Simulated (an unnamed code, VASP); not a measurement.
# Cross-check of GaP between VASP and the unnamed code

One calculation is typed for both programs; each brings its own data sets. How far apart do they land? The structure shown is the end of the unnamed-code relaxation below.

Method: plane waves, with VASP 6.6.1 beside it; PBE, in the unnamed code.

### Step 1. Set-up

The structure is tetragonal, space group I-4m2 (No. 119). Conventional cell: a = 3.930 Å, b = 3.930 Å, c = 5.341 Å, α = 90.00°, β = 90.00°, γ = 90.00°. Nearest to P lie 4 Ga at 2.38 Å. Nearest to Ga lie 4 P at 2.38 Å. Farther neighbours are not listed.

### Step 2. The unnamed code: relaxation, PBE

The unnamed code runs on its PAW soft_1 files.

This run makes the geometry at which the two programs are then compared.

input.yaml reads:

```yaml
crystal:
  lattice:
    - [0.0, 2.7702150186, 2.6706621374]
    - [2.7702150186, 0.0, 2.6706621374]
    - [2.7702150186, 2.7702150186, 0.0]
  atoms:
    - { symbol: P, position: [0.75, 0.75, 0.75] }
    - { symbol: Ga, position: [0.0, 0.0, 0.0] }
  conventional_axes: [[-1, 1, 1], [1, -1, 1], [1, 1, -1]]
kpoints:
  mp_grid: { grid: [12, 12, 12] }
hamiltonian:
  xc: pbe
  pseudopotentials: { kind: paw, paw: { folder: soft_1 } }
scf:
  occupations: { method: fixed }
output:
  forces: true
  stress: true
  eigenvalues: true
relax:
  adjacent_minimum: "off"
  f_tol: 0.001
  max_steps: 60
  cell: { stress_tol: 0.01, fix: [c, angles] }
```

On the command line:

```
$ dft run input.yaml --threads 4 --pin off --max-ram 10240MiB --backend cpu --events-out ev --progress --plain --runs-dir out
```

Numbers of over 12 decimals in the logs are rounded to 6 here.

Output:

```text
Engine: dft, aarch64-unknown-linux-gnu
Pseudopotentials: kind: paw
Pseudopotential: P, paw, valence charge 5, recommended cutoff 420 eV (normal), soft_1/P.paw
Pseudopotential: Ga, paw, valence charge 13, recommended cutoff 420 eV (normal), soft_1/Ga.paw
Functional definition: PBE
  parameter kappa = 0.804
  parameter beta = 0.066725
  exchange = pbe_x(kappa = kappa, mu = beta*pi^2/3)
  correlation = pbe_c(beta = beta)
Crystal: 2 atoms, lattice volume = 40.990 Å³
Basis set: ecut = 420 eV, 829 PW (Γ), exchange–correlation on 54×54×54 points (8 copies of the dense FFT grid, shifted against one another)
Bands: 13, of which v1, the nominal top of the filled ones, is band 9 counted from 1 (8 counted from 0)
Symmetry: 8 space group operations
Space group: I-4m2 (ITA 119), of the structure as read, at distance tolerance 3.4e-5 Å
k-points: 163 of 1728 (time reversal used)
Non-local potential: P, projectors of the file, l = 0: 2, l = 1: 2, l = 2: 1
Non-local potential: Ga, projectors of the file, l = 0: 2, l = 1: 2, l = 2: 3, l = 3: 1
PAW form: soft (Blöchl's): semilocal exchange-correlation on the pseudo side does not see the compensation charge
PAW one-centre angular grid: P, 110 points (default); XC on 64 Gauss nodes
PAW one-centre angular grid: Ga, 590 points (default); XC on 64 Gauss nodes
Initial density: superposition of atomic densities (chi_scale 0.1, normalization cell, long waves kept (reshape's long-wave potential 0.00 eV rms))
Initial wavefunctions: pseudopotential atomic-orbital guess
Functional: x = pbe(κ = 0.804, μ = 0.219515), c = pbe(β = 0.066725)
SCF iter   1: F=—  HF=-4539.697889 eV  |F-HF|=—  |Δ(HF+E_count)|=         —  Δρ=4.59e-2  dr2=6.92e-1  ethr=3.10e-3  ⟨swp⟩=5.0  Hψ=11434  notcnv=0  defer=310
preconditioner: auto → none  [insulator: Δε(μ)=1.633 eV  Ē_g=15.283 eV  n_scr=14 (ndim 8)  ℏωp=24.6 eV  f_vac=0.000  ε∞_Penn≈3.6]
SCF iter   2: F=—  HF=-4539.560593 eV  |F-HF|=—  |Δ(HF+E_count)|=   1.37e-1  Δρ=2.14e-2  dr2=1.02e-1  ethr=3.10e-3  ⟨swp⟩=2.1  Hψ=3957  notcnv=0  defer=298
SCF iter   3: F=—  HF=-4539.557222 eV  |F-HF|=—  |Δ(HF+E_count)|=   3.37e-3  Δρ=5.64e-3  dr2=1.26e-2  ethr=5.65e-4  ⟨swp⟩=3.0  Hψ=3919  notcnv=0  defer=319
SCF iter   4: F=—  HF=-4539.553963 eV  |F-HF|=—  |Δ(HF+E_count)|=   3.26e-3  Δρ=2.17e-3  dr2=7.85e-4  ethr=6.98e-5  ⟨swp⟩=2.3  Hψ=3990  notcnv=0  defer=324
SCF iter   5: F=—  HF=-4539.553562 eV  |F-HF|=—  |Δ(HF+E_count)|=   4.01e-4  Δρ=4.49e-4  dr2=3.36e-5  ethr=4.36e-6  ⟨swp⟩=2.0  Hψ=3913  notcnv=0  defer=326
SCF iter   6: F=—  HF=-4539.553576 eV  |F-HF|=—  |Δ(HF+E_count)|=   1.47e-5  Δρ=4.04e-5  dr2=2.96e-7  ethr=1.87e-7  ⟨swp⟩=2.6  Hψ=3312  notcnv=0  defer=152
SCF iter   7: F=-4539.553577 eV  HF=-4539.553577 eV  |F-HF|=1.71e-8  |Δ(HF+E_count)|=   8.82e-8  Δρ=5.41e-6  dr2=9.17e-9  ethr=5.56e-10  ⟨swp⟩=8.0  Hψ=13984  notcnv=0
SCF 1 converged in 7 iterations: F = -4539.553577 eV  dr2 = 9.17e-9
  greatest PAW one-centre occupation: 0.994 electrons in one spin orbital (limit 2), on the Ga atom at site 1 (counted from 0), in its partial waves of l = 2
relax step   1: F+E_penalty+E_count = -4539.55357653 eV  Δ(F+E_penalty+E_count) = +0.000e0 eV  max|allowed force component| = 7.286e-17 eV/Å  Δτ_max = 0.0000 Å  P = +1.433 GPa  Ω = 40.990 Å³  fix = [c, alpha, beta, gamma]  reactions: c +3.098 GPa  (7 SCF iters, dr2 threshold 1.00e-7 eV, accepted)
[...]
relax step   2: F+E_penalty+E_count = -4539.55399589 eV  Δ(F+E_penalty+E_count) = -4.194e-4 eV  max|allowed force component| = 5.204e-18 eV/Å  Δτ_max = 0.0000 Å  P = +1.057 GPa  Ω = 41.176 Å³  energy of the carried Pulay correction = -3.156e-5 eV  fix = [c, alpha, beta, gamma]  reactions: c +2.816 GPa  (4 SCF iters, dr2 threshold 2.00e-7 eV, accepted)
[...]
relax step   3: F+E_penalty+E_count = -4539.55402643 eV  Δ(F+E_penalty+E_count) = -3.054e-5 eV  max|allowed force component| = 5.031e-17 eV/Å  Δτ_max = 0.0000 Å  P = +0.902 GPa  Ω = 41.254 Å³  energy of the carried Pulay correction = -4.472e-5 eV  fix = [c, alpha, beta, gamma]  reactions: c +2.701 GPa  (3 SCF iters, dr2 threshold 7.80e-8 eV, accepted)
[...]
relax step   4: F+E_penalty+E_count = -4539.55407195 eV  Δ(F+E_penalty+E_count) = -4.553e-5 eV  max|allowed force component| = 3.816e-17 eV/Å  Δτ_max = 0.0000 Å  P = +0.902 GPa  Ω = 41.254 Å³  fix = [c, alpha, beta, gamma]  reactions: c +2.701 GPa  stress off target by 2.63e-3 GPa on what of the cell is left free  SCF on the basis re-selected at this cell (its energy is not comparable with the rows above)  (7 SCF iters)
basis re-selected at this cell: Δ(F+E_penalty+E_count) = -4.553e-5 eV, ΔP = +0.000 GPa vs the last step (what re-selecting the basis moved, of the pressure what is left beyond the Pulay correction that the steps carried, after the strain that the cell walked since its last selection, with what the two solves' SCF thresholds leave and, on support functions, any second-order correction that the steps lacked; it is no m [...]
SCF converged after 7 iterations
Free energy (F): -4539.554072 eV
Harris-Foulkes:  -4539.554072 eV  (|F-HF|=9.09e-13)
Internal energy: -4539.554072 eV  (E = F + TS)
E sigma→0 (E₀):  -4539.554072 eV
Fermi energy:    6.972703 eV
--- Per-component energies (eV) ---
  E_band       = -61.892383
  E_kinetic    = 180.226751
  E_local      = -1687.937975  (includes V_loc(G=0)·N_el)
  E_nonlocal   = -60.191394
  E_hartree    = 1019.242443
  E_xc         = -136.075824
  E_vxc        = -116.809152  (∫ρ·V_xc dr)
  E_paw        = -2550.207938  (= ΣΔE_a)
  E_vpaw       = -415.665295  (= ΣTr[D̂ρ^β])
  E_aug_tail   = -0.000205  (compensation charges beyond the density's cutoff)
  E_ewald      = -1304.609929
  E_smearing   = -0.000000  (= −TS)
  E_closure    = -0.000000  (closes the sum)
  Σ components = -4539.554072   (vs F -4539.554072, Δ=0.00e0)
--- Forces (eV/Å), atoms counted from 1 ---
  atom   1  P      0.00000000    -0.00000000    -0.00000000
  atom   2  Ga     0.00000000    -0.00000000    -0.00000000
  max |Σ_I F_I| component: 9.02e-17 eV/Å
--- Stress (GPa, compression-positive) ---
        0.002630      -0.000000      -0.000000
       -0.000000       0.002630       0.000000
       -0.000000       0.000000       2.700808
  P = ⅓ Tr σ = 0.9020 GPa (9.020 kbar)
--- Band table (eV; the first three rows and the last of 163) ---
  k-point 0: bands = [... 5 lower, -5.5122, 6.7659, 6.7659, 6.9727, 8.4976, 10.6796, 10.7662, 10.7662]
  k-point 1: bands = [... 5 lower, -5.4237, 5.9218, 6.6515, 6.8124, 9.0183, 10.8075, 10.9275, 10.9830]
  k-point 2: bands = [... 5 lower, -5.1646, 4.4629, 6.3799, 6.5735, 9.1585, 11.2345, 11.2734, 11.8256]
  k-point 162: bands = [... 5 lower, -2.5215, 0.3466, 4.0444, 4.0444, 8.3597, 8.4296, 17.2605, 17.2605]
--- Relaxed structure (3 steps of the walk, 3 accepted, 1 SCFs on fresh bases) ---
  F+E_penalty+E_count = -4539.55407195 eV   max|allowed force component| = 3.816e-17 eV/Å   (the final SCF, on the basis selected at the relaxed cell)
  cell:  # Å, volume = 41.2538 Å³
    - [0, 2.779121, 2.6706621374]
    - [2.779121, 0, 2.6706621374]
    - [2.779121, 2.779121, 0]
  atoms:
    - { symbol: P, position: [0.750000, 0.750000, 0.750000] }
    - { symbol: Ga, position: [0, 0, 0] }
```

Run time: 9.5 s. Hardware: 4 threads of Arm Neoverse V1, shared host; peak memory 0.43 GiB.

The column dr2 measures how far the density is from self-consistency, as an energy; F and HF (Harris–Foulkes) agree once it is small.

### Step 3. VASP: single point, PBE

The same cell, functional and mesh now go to VASP, with its own data sets.

Lines of VASP's logs that name or quote its potential files are left out.

INCAR reads:

```
SYSTEM = GaP
PREC = Accurate
ENCUT = 500
EDIFF = 1E-06
NELM = 120
ISMEAR = 0
SIGMA = 0.01
LREAL = .FALSE.
ALGO = Normal
GGA = PE
NBANDS = 15
LORBIT = 11
LWAVE = .FALSE.
LCHARG = .FALSE.
ISIF = 2
LASPH = .TRUE.
GGA_COMPAT = .FALSE.
EFERMI = MIDGAP
KPAR = 2
```

POSCAR reads:

```
GaP
1.0
    0.0000000000      2.7791208480      2.6706621374
    2.7791208480      0.0000000000      2.6706621374
    2.7791208480      2.7791208480      0.0000000000
P Ga
1 1
Direct
    0.7500000000      0.7500000000      0.7500000000
    0.0000000000      0.0000000000      0.0000000000
```

KPOINTS reads:

```
Automatic mesh
0
Gamma
12 12 12
0 0 0
```

The projector-augmented-wave data sets are P and Ga_d (PBE family, release 64).

On the command line:

```
$ mpirun -np 2 vasp_std
```

Output:

```text
[banner, memory and clock lines left out]
running    2 mpi-ranks, on    1 nodes
 distrk:  each k-point on    1 cores,    2 groups
 distr:  one band on    1 cores,    1 groups

 POSCAR found type information on POSCAR P Ga
 POSCAR found :  2 types and       2 ions
 LDA part: xc-table for (Slater+PW92), standard interpolation
 POSCAR, INCAR and KPOINTS ok, starting setup
 FFT: planning ... GRIDC
 FFT: planning ... GRID_SOFT
 FFT: planning ... GRID
 WAVECAR not read
 entering main loop
       N       E                     dE             d eps       ncg     rms          rms(c)
DAV:   1     0.799062145266E+02    0.79906E+02   -0.89350E+03  5056   0.168E+03
DAV:   2    -0.306560548230E+01   -0.82972E+02   -0.79219E+02  5548   0.315E+02
DAV:   3    -0.927608208634E+01   -0.62105E+01   -0.61861E+01  6115   0.686E+01
DAV:   4    -0.937883031196E+01   -0.10275E+00   -0.10271E+00  6157   0.960E+00
DAV:   5    -0.938077252574E+01   -0.19422E-02   -0.19419E-02  6353   0.115E+00    0.416E+00
DAV:   6    -0.914170668390E+01    0.23907E+00   -0.40109E-01  7535   0.109E+01    0.274E+00
DAV:   7    -0.911620013241E+01    0.25507E-01   -0.95368E-02  6458   0.213E+00    0.110E+00
DAV:   8    -0.911649264171E+01   -0.29251E-03   -0.13451E-02  6097   0.148E+00    0.175E-01
DAV:   9    -0.911688634729E+01   -0.39371E-03   -0.13783E-03  6238   0.548E-01    0.858E-02
DAV:  10    -0.911695463097E+01   -0.68284E-04   -0.11259E-04  7667   0.112E-01    0.417E-02
DAV:  11    -0.911702636790E+01   -0.71737E-04   -0.10131E-04  5765   0.876E-02    0.527E-03
DAV:  12    -0.911702598958E+01    0.37832E-06   -0.30542E-06  6065   0.241E-02
   1 F= -.91170260E+01 E0= -.91170260E+01  d E =0.000000E+00
```

From OUTCAR (step 3):

```text
ion  position               nearest neighbor table
   1  0.750  0.750  0.750-   2 2.38   2 2.38   2 2.38   2 2.38
   2  0.000  0.000  0.000-   1 2.38   1 2.38   1 2.38   1 2.38

  LATTYP: Found a body centered tetragonal cell.
 ALAT       =     3.9302703947
 C/A-ratio  =     1.3590220871

 Subroutine GETGRP returns: Found  8 space group operations
 (whereof  8 operations were pure point group operations)

The static configuration has the point symmetry D_2d.

 Found    163 irreducible k-points:

   k-points           NKPTS =    163   k-points in BZ     NKDIM =    163   number of bands    NBANDS=     15

   dimension x,y,z NGX =    28 NGY =   28 NGZ =   30
   dimension x,y,z NGXF=    56 NGYF=   56 NGZF=   60

   ENCUT  =  500.0 eV  36.75 Ry    6.06 a.u.   7.03  7.03  7.17*2*pi/ulx,y,z

   NELECT =      18.0000    total number of electrons

 k-points in reciprocal lattice and weights: Automatic mesh
   0.00000000  0.00000000  0.00000000       0.001
   0.08333333  0.00000000  0.00000000       0.005
   0.16666667  0.00000000  0.00000000       0.005
   0.25000000  0.00000000  0.00000000       0.005
   0.33333333  0.00000000  0.00000000       0.005
   0.41666667  0.00000000  0.00000000       0.005
   0.50000000  0.00000000  0.00000000       0.002
   0.08333333  0.08333333  0.00000000       0.001
   0.16666667  0.08333333  0.00000000       0.005
[...]
-0.33333333  0.16666667  0.50000000       0.002
  -0.25000000  0.25000000  0.50000000       0.001

 average (electrostatic) potential at core
       1 -83.5853       2 -65.5572

 E-fermi :   5.2249

 k-point     1 :       0.0000    0.0000    0.0000
  band No.  band energies     occupation
    ...
      5      -9.9628      2.00000
      6      -7.8877      2.00000
      7       4.3910      2.00000
      8       4.3910      2.00000
      9       4.5970      2.00000
     10       6.1185      0.00000
     11       8.3070      0.00000
     12       8.3947      0.00000
     13       8.3947      0.00000
     14      13.1794      0.00000
    ...

 k-point     2 :       0.0833    0.0000    0.0000
  band No.  band energies     occupation
    ...
      5      -9.9627      2.00000
      6      -7.7994      2.00000
      7       3.5458      2.00000
      8       4.2766      2.00000
      9       4.4369      2.00000
     10       6.6400      0.00000
     11       8.4352      0.00000
     12       8.5563      0.00000
     13       8.6118      0.00000
     14      13.5666      0.00000
    ...

 k-point     3 :       0.1667    0.0000    0.0000
  band No.  band energies     occupation
    ...
      5      -9.9620      2.00000
      6      -7.5405      2.00000
      7       2.0866      2.00000
      8       4.0051      2.00000
      9       4.1981      2.00000
     10       6.7809      0.00000
     11       8.8629      0.00000
     12       8.9028      0.00000
     13       9.4544      0.00000
     14      13.2060      0.00000
    ...

  Total       -0.0240565     -0.0240565      0.6725000      0.0000000      0.0000000      0.0000000
  in kB       -0.9342829     -0.9342829     26.1179500      0.0000000      0.0000000      0.0000000
  external PRESSURE =       8.0831281 kB  Pullay stress =       0.0000000 kB

  energy-cutoff  :      500.00
  volume of cell :       41.25
      direct lattice vectors                 reciprocal lattice vectors
     0.000000000  2.779120848  2.670662137    -0.179913011  0.179913011  0.187219489
     2.779120848  0.000000000  2.670662137     0.179913011 -0.179913011  0.187219489
     2.779120848  2.779120848  0.000000000     0.179913011  0.179913011 -0.187219489

 POSITION                                       TOTAL-FORCE (eV/Angst)
 -----------------------------------------------------------------------------------
      4.16868      4.16868      4.00599         0.000000      0.000000      0.000000
      0.00000      0.00000      0.00000        -0.000000     -0.000000     -0.000000
 -----------------------------------------------------------------------------------
    total drift:                               -0.000003     -0.000003     -0.000009

  FREE ENERGIE OF THE ION-ELECTRON SYSTEM (eV)
  ---------------------------------------------------
  free  energy   TOTEN  =        -9.1170259896 eV

  energy  without entropy=       -9.1170259896  energy(sigma->0) =       -9.11702599

 total charge
# of ion       s       p       d       tot
------------------------------------------
    1        1.023   1.512   0.000   2.534
    2        0.861   0.826  10.008  11.695
--------------------------------------------------
tot          1.883   2.338  10.008  14.229

[... 3 further parts left out ...]
```

The run ends at a pressure of 0.81 GPa.

### Step 4. Differences

Known differences besides the potentials themselves: fixed occupations in the unnamed code, narrow Gaussian smearing in VASP; the cutoff is 420 eV in the unnamed code and 500 eV in VASP; the unnamed code's pressure holds a Pulay correction, VASP's none. Total energies have different zeros and are not compared.

Compared:

```csv
quantity,unnamed code,VASP,difference
pressure (GPa),0.90,0.81,+0.09
gap on the k mesh (eV),1.257,1.256,+0.001
```

A gap on the mesh is an upper bound, since the band edges may lie between its points.

### Step 5. Outcome

- difference in gap on the k mesh (single point, PBE): 0.0012 eV

The difference in gap on the k mesh is 0.0012 eV (single point, PBE), within the 0.08 eV picked in this series as the mark of a large difference. Such differences can come from data sets, numerical settings and the points named under the comparisons, not from the functional's error against experiment.

[Lines on the potential files, build, host, timing and source positions are cut from VASP's logs without a mark.]

[Logs are printed without paths, hosts, clocks, repeated set-up lines and the standing remarks that a program may print on its own settings, such as how far it seeks lower states.]

[Hosts, paths, dates, database ids (printed as entryN), source tags and the programs' standing remarks are cut or masked in the printed files.]

[VASP runs that did not converge can be left out without a line of their own.]
